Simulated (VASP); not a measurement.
# BaScO2F (P4/mmm) in VASP: further runs

Runs on BaScO2F. Level: PBEsol. Tasks: single point.

Everything below comes from runs of VASP 6.6.1. Logs are shortened: lines on timing, memory, paths and dates and some standing lists are left out, and cuts for length are marked.

### Step 1. The cell of the first run

The structure is tetragonal, space group P4/mmm (No. 123). The conventional cell has a = 3.870 Å, b = 3.870 Å, c = 4.548 Å, α = 90.00°, β = 90.00°, γ = 90.00°. Ba (site symmetry 4/mmm) has 4 F at 2.74 Å and 8 O at 2.99 Å and 8 Sc at 3.56 Å within 3.6 Å. Sc (site symmetry 4/mmm) has 4 O at 1.94 Å and 2 F at 2.27 Å within 2.6 Å. Within 2.6 Å of O (site symmetry mmm) lie 2 Sc at 1.94 Å. Within 3.0 Å of F (site symmetry 4/mmm) lie 2 Sc at 2.27 Å and 4 Ba at 2.74 Å and 8 O at 2.99 Å.

### Step 2. Single point, PBEsol (strain -0.080 along x and y, +0.080 along z)

Input file INCAR:

```
SYSTEM = BaScO2F
ALGO     = Normal         ! electronic algorithm
EDIFF    = 1E-6           ! SCF threshold, eV
ENCUT    = 520            ! plane-wave cutoff, eV
GGA      = PS             ! functional
ISIF     = 2              ! what is computed and relaxed
ISMEAR   = 0              ! smearing method
LASPH    = .TRUE.         ! aspherical terms in the spheres
LCHARG   = .FALSE.        ! write CHGCAR
LREAL    = .FALSE.        ! projectors in reciprocal space
LWAVE    = .FALSE.        ! write WAVECAR
NBANDS   = 28             ! bands
NELM     = 60             ! most SCF steps
PREC     = Accurate       ! precision mode
SIGMA    = 0.05           ! smearing width, eV
```

Input file KPOINTS:

```
k-points
0
G
  6 6 6
  0 0 0
```

Input file POSCAR:

```
BaScO2F
1.0
    3.8703912400      0.0000000000      0.0000000000
    0.0000000000      3.8703912400      0.0000000000
    0.0000000000      0.0000000000      4.5483260400
Ba Sc O F
1 1 2 1
Direct
    0.5000000000      0.5000000000      0.5000000000
    0.0000000000      0.0000000000      0.0000000000
    0.5000000000      0.0000000000      0.0000000000
    0.0000000000      0.5000000000      0.0000000000
    0.0000000000      0.0000000000      0.5000000000
```

Potentials or basis: VASP PAW PBE potentials, release 64 (Ba_sv, Sc_sv, O, F).

The run is started by

```
cat potpaw_PBE.64/Ba_sv/POTCAR potpaw_PBE.64/Sc_sv/POTCAR potpaw_PBE.64/O/POTCAR potpaw_PBE.64/F/POTCAR > POTCAR
mpirun -np 1 vasp_std > vasp.out
```

OUTCAR:

```text
SYSTEM = BaScO2F
   EDIFF = 1E-6
   ENCUT = 520
   GGA = PS
   ISIF = 2
   ISMEAR = 0
   LASPH = .TRUE.
   LREAL = .FALSE.
   NELM = 60
   PREC = Accurate

 ion  position               nearest neighbor table
   1  0.500  0.500  0.500-   5 2.74   5 2.74   5 2.74   5 2.74   4 2.99   3 2.99   4 2.99   3 2.99
                             4 2.99   3 2.99   4 2.99   3 2.99   2 3.56   2 3.56   2 3.56   2 3.56
   2  0.000  0.000  0.000-   3 1.94   4 1.94   4 1.94   3 1.94   5 2.27   5 2.27   1 3.56   1 3.56
                             1 3.56   1 3.56   1 3.56   1 3.56   1 3.56   1 3.56
   3  0.500  0.000  0.000-   2 1.94   2 1.94   1 2.99   1 2.99   1 2.99   1 2.99
   4  0.000  0.500  0.000-   2 1.94   2 1.94   1 2.99   1 2.99   1 2.99   1 2.99
   5  0.000  0.000  0.500-   2 2.27   2 2.27   1 2.74   1 2.74   1 2.74   1 2.74

  LATTYP: Found a simple tetragonal cell.
 ALAT       =     3.8703912400
 C/A-ratio  =     1.1751592431

  Lattice vectors:

 A1 = (   3.8703912400,   0.0000000000,   0.0000000000)
 A2 = (   0.0000000000,   3.8703912400,   0.0000000000)
 A3 = (   0.0000000000,   0.0000000000,   4.5483260400)

Analysis of symmetry for initial positions (statically):
=====================================================================
 Subroutine PRICEL returns:
 Original cell was already a primitive cell.

 Routine SETGRP: Setting up the symmetry group for a
 simple tetragonal supercell.

 Subroutine GETGRP returns: Found 16 space group operations
 (whereof 16 operations were pure point group operations)
 out of a pool of 16 trial point group operations.

The static configuration has the point symmetry D_4h.

Analysis of symmetry for dynamics (positions and initial velocities):
=====================================================================
 Subroutine PRICEL returns:
 Original cell was already a primitive cell.

 Routine SETGRP: Setting up the symmetry group for a
 simple tetragonal supercell.

 Subroutine GETGRP returns: Found 16 space group operations
 (whereof 16 operations were pure point group operations)
 out of a pool of 16 trial point group operations.

The dynamic configuration has the point symmetry D_4h.

 Subroutine INISYM returns: Found 16 space group operations
 (whereof 16 operations are pure point group operations),
 and found     1 'primitive' translations

----------------------------------------------------------------------------------------

                                     Primitive cell

  volume of cell :      68.1336
[... 92 lines left out ...]
   LASPH  =      T    aspherical Exc in radial PAW
   ENCUT  =  520.0 eV  38.22 Ry    6.18 a.u.   7.20  7.20  8.46*2*pi/ulx,y,z
   NELM   =     60;   NELMIN=  2; NELMDL= -5     # of ELM steps
   EDIFF  = 0.1E-05   stopping-criterion for ELM
   LREAL  =      F    real-space projection
   EDIFFG = 0.1E-04   stopping-criterion for IOM
   NSW    =      0    number of steps for IOM
   IBRION =     -1    ionic relax: 0-MD 1-quasi-New 2-CG
   NFREE  =      0    steps in history (QN), initial steepest desc. (CG)
   ISIF   =      2    stress and relaxation
   ISYM   =      2    0-nonsym 1-usesym 2-fastsym
   POTIM  = 0.5000    time-step for ionic-motion
   TEBEG  =    0.0;   TEEND  =   0.0 temperature during run
   PSTRESS=    0.0 pullay stress
   NELECT =      40.0000    total number of electrons
   NUPDOWN=      -1.0000    fix difference up-down
   EMIN   =  10.00;   EMAX   =-10.00  energy-range for DOS
   EFERMI =   0.00;   METHOD = LEGACY
   ISMEAR =     0;   SIGMA  =   0.05  broadening in eV -4-tet -1-fermi 0-gaus
   EFERMI_NEDOS =   21; number of points for ismear=-14 and -15
   IALGO  =     38    algorithm
   IMIX   =      4    mixing-type and parameters
     AMIX     =   0.40;   BMIX     =  1.00
     AMIX_MAG =   1.60;   BMIX_MAG =  1.00
  volume/ion in A,a.u.               =      13.63        91.96
  Fermi-wavevector in a.u.,A,eV,Ry     =   1.370801  2.590438 25.566642  1.879095
  Thomas-Fermi vector in A             =   2.496555
   LORBIT       =      0    0 simple, 1 ext, 2 COOP (PROOUT), +10 PAW based schemes
   GGA     = PS    functional components
   LHFCALC =     F    Hartree Fock is set to
   AEXX    =    0.0000 exact exchange contribution
   IVDW    =     0    specifies the selected vdW correction
   LEPSILON=     F    determine dielectric tensor
   LRPA    =     F    only Hartree local field effects (RPA)
 non-spin polarized calculation
 Gauss-broadening in eV      SIGMA  =   0.05
  energy-cutoff  :      520.00
  volume of cell :       68.13
 maximum number of plane-waves:      1860
 NGX is ok and might be reduce to    30
   NGX = 15   NGY = 15   NGZ = 17

 number of electron      40.0000019 magnetization

 Free energy of the ion-electron system (eV)
  ---------------------------------------------------
  ext. energy  EPLUGINS =         0.00000000
  ---------------------------------------------------
  free energy    TOTEN  =       -37.36036151 eV

  energy without entropy =      -37.36036151  energy(sigma->0) =      -37.36036151

 E-fermi :   4.2535     XC(G=0): -11.0708

 val. band max:        4.0028327288   @ k =   0.5000   0.5000   0.5000
 cond. band min:       5.9126933277   @ k =   0.0000   0.0000   0.0000
 fundamental gap:      1.9098605989
 Fermi energy:         4.2535031629

 k-point     1 :       0.0000    0.0000    0.0000
  band No.  band energies     occupation
      1     -43.2795      2.00000
      2     -23.2728      2.00000
      3     -22.3750      2.00000
      4     -22.1391      2.00000
      5     -22.1391      2.00000
      6     -20.6186      2.00000
[... 733 lines left out ...]
     27      11.1912      0.00000
     28      11.4197      0.00000

 [... further k-points ...]
[... 5 lines left out ...]
  --------------------------------------------------------------------------------------
  -------------------------------------------------------------------------------------
  Total       11.2146256     11.2146256     -4.4897643      0.0000000     -0.0000000      0.0000000
  in kB      263.7145166    263.7145166   -105.5778472      0.0000000     -0.0000000      0.0000000
  external PRESSURE =     140.6170620 kB  Pullay stress =       0.0000000 kB

 VOLUME and BASIS-vectors are now :
 -----------------------------------------------------------------------------
  energy-cutoff  :      520.00
  volume of cell :       68.13
      direct lattice vectors                 reciprocal lattice vectors
     3.870391240  0.000000000  0.000000000     0.258371813  0.000000000  0.000000000
     0.000000000  3.870391240  0.000000000     0.000000000  0.258371813  0.000000000
     0.000000000  0.000000000  4.548326040     0.000000000  0.000000000  0.219861107

 POSITION                                       TOTAL-FORCE (eV/Angst)
 -----------------------------------------------------------------------------------
      1.93520      1.93520      2.27416         0.000000      0.000000      0.000000
      0.00000      0.00000      0.00000         0.000000      0.000000      0.000000
      1.93520      0.00000      0.00000         0.000000      0.000000      0.000000
      0.00000      1.93520      0.00000         0.000000      0.000000      0.000000
      0.00000      0.00000      2.27416         0.000000      0.000000      0.000000
 -----------------------------------------------------------------------------------
    total drift:                                0.000000     -0.000000      0.000000

  FREE ENERGIE OF THE ION-ELECTRON SYSTEM (eV)
  ---------------------------------------------------
  free  energy   TOTEN  =       -37.3603615114 eV

  energy  without entropy=      -37.3603615114  energy(sigma->0) =      -37.36036151
```

stdout:

```text
POSCAR found type information on POSCAR BaScO F
 POSCAR found :  4 types and       5 ions
 scaLAPACK will be used
 -----------------------------------------------------------------------------
|                                                                             |
|                                                                             |
|     You enforced a specific xc type in the INCAR file but a different       |
|     I HOPE YOU KNOW WHAT YOU ARE DOING!                                     |
|                                                                             |
 -----------------------------------------------------------------------------

 LDA part: xc-table for (Slater+PW92), standard interpolation
 POSCAR, INCAR and KPOINTS ok, starting setup
 FFT: planning ... GRIDC
 FFT: planning ... GRID_SOFT
 FFT: planning ... GRID
 WAVECAR not read
 entering main loop
```

Wall time 33 s (1 thread of Intel Xeon 6975P-C (Granite Rapids), shared host); peak memory 0.23 GiB.

Results:

```
Free energy            : -37.3604 eV
Pressure               : 14.1 GPa
Band gap on the k mesh : 1.91 eV (least direct gap 2.32 eV)
```

Caveat: the cell differs from its parent crystal (strain -0.080 along x and y, +0.080 along z); the cell stands under pressure; the PAW data sets were made with another functional, which shifts forces and pressure a little; spin-orbit coupling is left out, which moves the levels of the heavy elements.

### Step 3. Single point, PBEsol (strain +0.000 along x and y, -0.080 along z)

Input file INCAR:

```
SYSTEM = BaScO2F
ALGO = Normal
EDIFF = 1E-7
ENCUT = 520
GGA = PS
ISIF = 2
ISMEAR = 0
LASPH = .True.
LCHARG = .False.
LREAL = .False.
LWAVE = .False.
NBANDS = 28
NELM = 80
PREC = Accurate
SIGMA = 0.05
```

Input file KPOINTS:

```
k-points
0
Gamma
  6 6 6
  0 0 0
```

Changes to POSCAR since step 2:

```diff
@@ -2,5 +2,5 @@
 1.0
-    3.8703912400      0.0000000000      0.0000000000
-    0.0000000000      3.8703912400      0.0000000000
-    0.0000000000      0.0000000000      4.5483260400
+    4.2069470000      0.0000000000      0.0000000000
+    0.0000000000      4.2069470000      0.0000000000
+    0.0000000000      0.0000000000      3.8744999600
 Ba Sc O F
```

Potentials or basis: VASP PAW PBE potentials, release 64 (Ba_sv, Sc_sv, O, F).

The run is started by

```
cat potpaw_PBE.64/Ba_sv/POTCAR potpaw_PBE.64/Sc_sv/POTCAR potpaw_PBE.64/O/POTCAR potpaw_PBE.64/F/POTCAR > POTCAR
mpirun -np 1 vasp_std > vasp.out
```

Wall time 29 s (1 thread of Intel Xeon 6975P-C (Granite Rapids), shared host); peak memory 0.23 GiB.

Results (log left out):

```
Free energy            : -38.0407 eV
Pressure               : 6.7 GPa
Band gap on the k mesh : 3.19 eV (least direct gap 3.44 eV)
```

Stress tensor (GPa, compression positive):
```
 0.06  0.00  0.00
 0.00  0.06  0.00
 0.00  0.00 20.09
```

Levels at points of the mesh, in eV from the valence-band top:
```tsv
k point	band 17	band 18	band 19	band 20	band 21	band 22	band 23	band 24
(0.00, 0.00, 0.00)	-0.89	-0.78	-0.24	-0.24	3.19	3.33	3.33	3.57
(0.50, 0.00, 0.00)	-1.53	-1.40	-1.28	-1.01	3.65	5.02	5.21	5.23
(0.50, 0.50, 0.00)	-2.73	-2.15	-2.15	-0.17	5.04	5.04	5.34	5.51
(0.00, 0.00, 0.50)	-2.13	-2.04	-0.44	-0.44	3.84	4.88	4.88	6.15
(0.50, 0.00, 0.50)	-1.62	-1.09	-0.87	-0.66	4.50	5.27	5.69	6.21
(0.50, 0.50, 0.50)	-1.78	-0.88	-0.88	0.00	4.63	5.82	5.82	5.96
```

Caveat: the cell differs from its parent crystal (strain +0.000 along x and y, -0.080 along z); the cell stands under pressure; the PAW data sets were made with another functional, which shifts forces and pressure a little; spin-orbit coupling is left out, which moves the levels of the heavy elements.

### Step 4. Single point, PBEsol (strain -0.040 along x and y, +0.000 along z)

Input file INCAR:

```
SYSTEM = BaScO2F
ALGO     = Normal         ! electronic algorithm
EDIFF    = 1E-6           ! SCF threshold, eV
ENCUT    = 520            ! plane-wave cutoff, eV
GGA      = PS             ! functional
ISIF     = 2              ! what is computed and relaxed
ISMEAR   = 0              ! smearing method
LASPH    = .True.         ! aspherical terms in the spheres
LCHARG   = .False.        ! write CHGCAR
LREAL    = .False.        ! projectors in reciprocal space
LWAVE    = .False.        ! write WAVECAR
NBANDS   = 28             ! bands
NELM     = 60             ! most SCF steps
PREC     = Accurate       ! precision mode
SIGMA    = 0.05           ! smearing width, eV
```

KPOINTS is that of step 3.

Changes to POSCAR since step 3:

```diff
@@ -2,5 +2,5 @@
 1.0
-    4.2069470000      0.0000000000      0.0000000000
-    0.0000000000      4.2069470000      0.0000000000
-    0.0000000000      0.0000000000      3.8744999600
+    4.0386691200      0.0000000000      0.0000000000
+    0.0000000000      4.0386691200      0.0000000000
+    0.0000000000      0.0000000000      4.2114130000
 Ba Sc O F
```

The run is started by

```
cat potpaw_PBE.64/Ba_sv/POTCAR potpaw_PBE.64/Sc_sv/POTCAR potpaw_PBE.64/O/POTCAR potpaw_PBE.64/F/POTCAR > POTCAR
mpirun -np 1 vasp_std > vasp.out
```

Wall time 31 s (1 thread of Intel Xeon 6975P-C (Granite Rapids), shared host); peak memory 0.23 GiB.

The run converged. Its results:

| Property | Result |
| --- | --- |
| Free energy | -38.1944 eV |
| Pressure | 6.5 GPa |
| Band gap on the k mesh | 2.99 eV (least direct gap 3.36 eV) |

Stress tensor (GPa, compression positive):
```
 9.97  0.00  0.00
 0.00  9.97  0.00
 0.00  0.00 -0.31
```

Levels at points of the mesh, in eV from the valence-band top:
```csv
k point,band 17,band 18,band 19,band 20,band 21,band 22,band 23,band 24
"(0.00, 0.00, 0.00)",-1.40,-1.34,-0.37,-0.37,2.99,2.99,3.19,3.23
"(0.50, 0.00, 0.00)",-2.07,-2.04,-1.82,-1.08,3.49,4.65,5.27,5.36
"(0.50, 0.50, 0.00)",-3.30,-2.93,-2.93,-0.08,4.26,5.27,5.27,6.00
"(0.00, 0.00, 0.50)",-2.45,-2.28,-0.48,-0.48,3.86,4.29,4.29,5.14
"(0.50, 0.00, 0.50)",-2.15,-1.37,-1.16,-1.13,3.99,5.37,5.56,5.78
"(0.50, 0.50, 0.50)",-2.71,-1.63,-1.63,0.00,4.28,5.29,5.29,5.70
```

Caveat: the cell differs from its parent crystal (strain -0.040 along x and y, +0.000 along z); the cell stands under pressure; the PAW data sets were made with another functional, which shifts forces and pressure a little; spin-orbit coupling is left out, which moves the levels of the heavy elements.

### Step 5. Single point, PBEsol (strain +0.000 along x and y, -0.040 along z)

Input file INCAR:

```
  PREC = Accurate
  ENCUT = 520
  EDIFF = 1E-6
  ISMEAR = 0
  SIGMA = 0.05
  LREAL = False
  LASPH = True
  NELM = 80
  ALGO = Normal
  ISIF = 2
  LWAVE = False
  LCHARG = True
  GGA = PS
  LELF = True
  LVHAR = True
  NBANDS = 28
```

Input file KPOINTS:

```
Automatic mesh
0
Gamma
  6 6 6
```

Changes to POSCAR since step 4:

```diff
@@ -2,5 +2,5 @@
 1.0
-    4.0386691200      0.0000000000      0.0000000000
-    0.0000000000      4.0386691200      0.0000000000
-    0.0000000000      0.0000000000      4.2114130000
+    4.2069470000      0.0000000000      0.0000000000
+    0.0000000000      4.2069470000      0.0000000000
+    0.0000000000      0.0000000000      4.0429564800
 Ba Sc O F
```

The run is started by

```
cat potpaw_PBE.64/Ba_sv/POTCAR potpaw_PBE.64/Sc_sv/POTCAR potpaw_PBE.64/O/POTCAR potpaw_PBE.64/F/POTCAR > POTCAR
mpirun -np 1 vasp_std > vasp.out
```

Wall time 27 s (1 thread of Intel Xeon 6975P-C (Granite Rapids), shared host); peak memory 0.24 GiB.

It converged, with:

```yaml
Free_energy: -38.2721 eV
Pressure: 0.0 GPa
Band_gap_on_the_k_mesh: 3.13 eV (least direct gap 3.44 eV)
```

Stress tensor (GPa, compression positive):
```
-2.60  0.00  0.00
 0.00 -2.60  0.00
 0.00  0.00  5.30
```

Levels at points of the mesh, in eV from the valence-band top:
| k point | band 17 | band 18 | band 19 | band 20 | band 21 | band 22 | band 23 | band 24 |
| --- | --- | --- | --- | --- | --- | --- | --- | --- |
| (0.00, 0.00, 0.00) | -1.02 | -0.98 | -0.32 | -0.32 | 3.13 | 3.13 | 3.18 | 3.44 |
| (0.50, 0.00, 0.00) | -1.66 | -1.58 | -1.42 | -1.09 | 3.47 | 4.87 | 4.94 | 5.10 |
| (0.50, 0.50, 0.00) | -2.81 | -2.30 | -2.30 | -0.13 | 4.75 | 4.88 | 4.88 | 5.47 |
| (0.00, 0.00, 0.50) | -2.20 | -2.00 | -0.49 | -0.49 | 3.72 | 4.44 | 4.44 | 5.74 |
| (0.50, 0.00, 0.50) | -1.72 | -1.18 | -1.04 | -0.83 | 4.12 | 5.12 | 5.33 | 5.92 |
| (0.50, 0.50, 0.50) | -2.08 | -1.11 | -1.11 | 0.00 | 4.41 | 5.46 | 5.46 | 5.62 |

Caveat: the cell differs from its parent crystal (strain +0.000 along x and y, -0.040 along z); the PAW data sets were made with another functional, which shifts forces and pressure a little; spin-orbit coupling is left out, which moves the levels of the heavy elements. A k mesh can miss the band edges.

### Step 6. Single point, PBEsol (strain -0.040 along x and y, +0.080 along z)

Input file INCAR:

```
PREC = Accurate
ENCUT = 520
EDIFF = 1E-7
ISMEAR = 0
SIGMA = 0.05
LREAL = F
LASPH = T
NELM = 100
ALGO = Normal
ISIF = 2
LWAVE = F
LCHARG = F
GGA = PS
NBANDS = 28
```

Input file KPOINTS:

```
regular mesh
0
Gamma
  6 6 6
```

Changes to POSCAR since step 5:

```diff
@@ -2,5 +2,5 @@
 1.0
-    4.2069470000      0.0000000000      0.0000000000
-    0.0000000000      4.2069470000      0.0000000000
-    0.0000000000      0.0000000000      4.0429564800
+    4.0386691200      0.0000000000      0.0000000000
+    0.0000000000      4.0386691200      0.0000000000
+    0.0000000000      0.0000000000      4.5483260400
 Ba Sc O F
```

Potentials or basis: VASP PAW PBE potentials, release 64 (Ba_sv, Sc_sv, O, F).

The run is started by

```
cat potpaw_PBE.64/Ba_sv/POTCAR potpaw_PBE.64/Sc_sv/POTCAR potpaw_PBE.64/O/POTCAR potpaw_PBE.64/F/POTCAR > POTCAR
mpirun -np 1 vasp_std > vasp.out
```

Wall time 40 s (1 thread of Intel Xeon 6975P-C (Granite Rapids), shared host); peak memory 0.24 GiB.

It converged, with:

| Property | Result |
| --- | --- |
| Free energy | -37.9345 eV |
| Pressure | -0.9 GPa |
| Band gap on the k mesh | 2.41 eV (least direct gap 2.88 eV) |

Stress tensor (GPa, compression positive):
```
  5.40   0.00   0.00
  0.00   5.40   0.00
  0.00   0.00 -13.46
```

Levels at points of the mesh, in eV from the valence-band top:
```tsv
k point	band 17	band 18	band 19	band 20	band 21	band 22	band 23	band 24
(0.00, 0.00, 0.00)	-1.71	-1.54	-0.48	-0.48	2.41	2.53	2.69	2.69
(0.50, 0.00, 0.00)	-2.26	-2.04	-1.97	-1.23	3.23	3.94	4.30	5.02
(0.50, 0.50, 0.00)	-3.45	-3.09	-3.09	-0.05	3.31	4.98	4.98	5.87
(0.00, 0.00, 0.50)	-2.37	-2.20	-0.56	-0.56	3.70	3.71	3.71	3.93
(0.50, 0.00, 0.50)	-2.41	-1.70	-1.39	-1.28	3.49	4.61	4.64	5.29
(0.50, 0.50, 0.50)	-3.18	-2.07	-2.07	0.00	3.75	4.37	4.37	5.28
```

Caveat: the cell differs from its parent crystal (strain -0.040 along x and y, +0.080 along z); the PAW data sets were made with another functional, which shifts forces and pressure a little; spin-orbit coupling is left out, which moves the levels of the heavy elements.

### Step 7. Overview

```tsv
cell	gap on the mesh (eV)	pressure (GPa)
a = 3.870, b = 3.870, c = 4.548 Å, 5 atoms	1.91	14.1
a = 4.207, b = 4.207, c = 3.874 Å, 5 atoms	3.19	6.7
a = 4.039, b = 4.039, c = 4.211 Å, 5 atoms	2.99	6.5
a = 4.207, b = 4.207, c = 4.043 Å, 5 atoms	3.13	0.0
a = 4.039, b = 4.039, c = 4.548 Å, 5 atoms	2.41	-0.9
```

Alike in all rows: task single point; level PBEsol; potentials or basis VASP PAW PBE potentials, release 64 (Ba_sv, Sc_sv, O, F); no spin polarisation; k mesh 6 × 6 × 6; cutoff (eV) 520; smearing gaussian 0.05 eV.

Caveats: the PAW data sets were made with another functional, which shifts forces and pressure a little; spin-orbit coupling is left out, which moves the levels of the heavy elements; the cell stands under pressure (at least some runs).

Absolute energies hang on the potentials; compare differences alone.
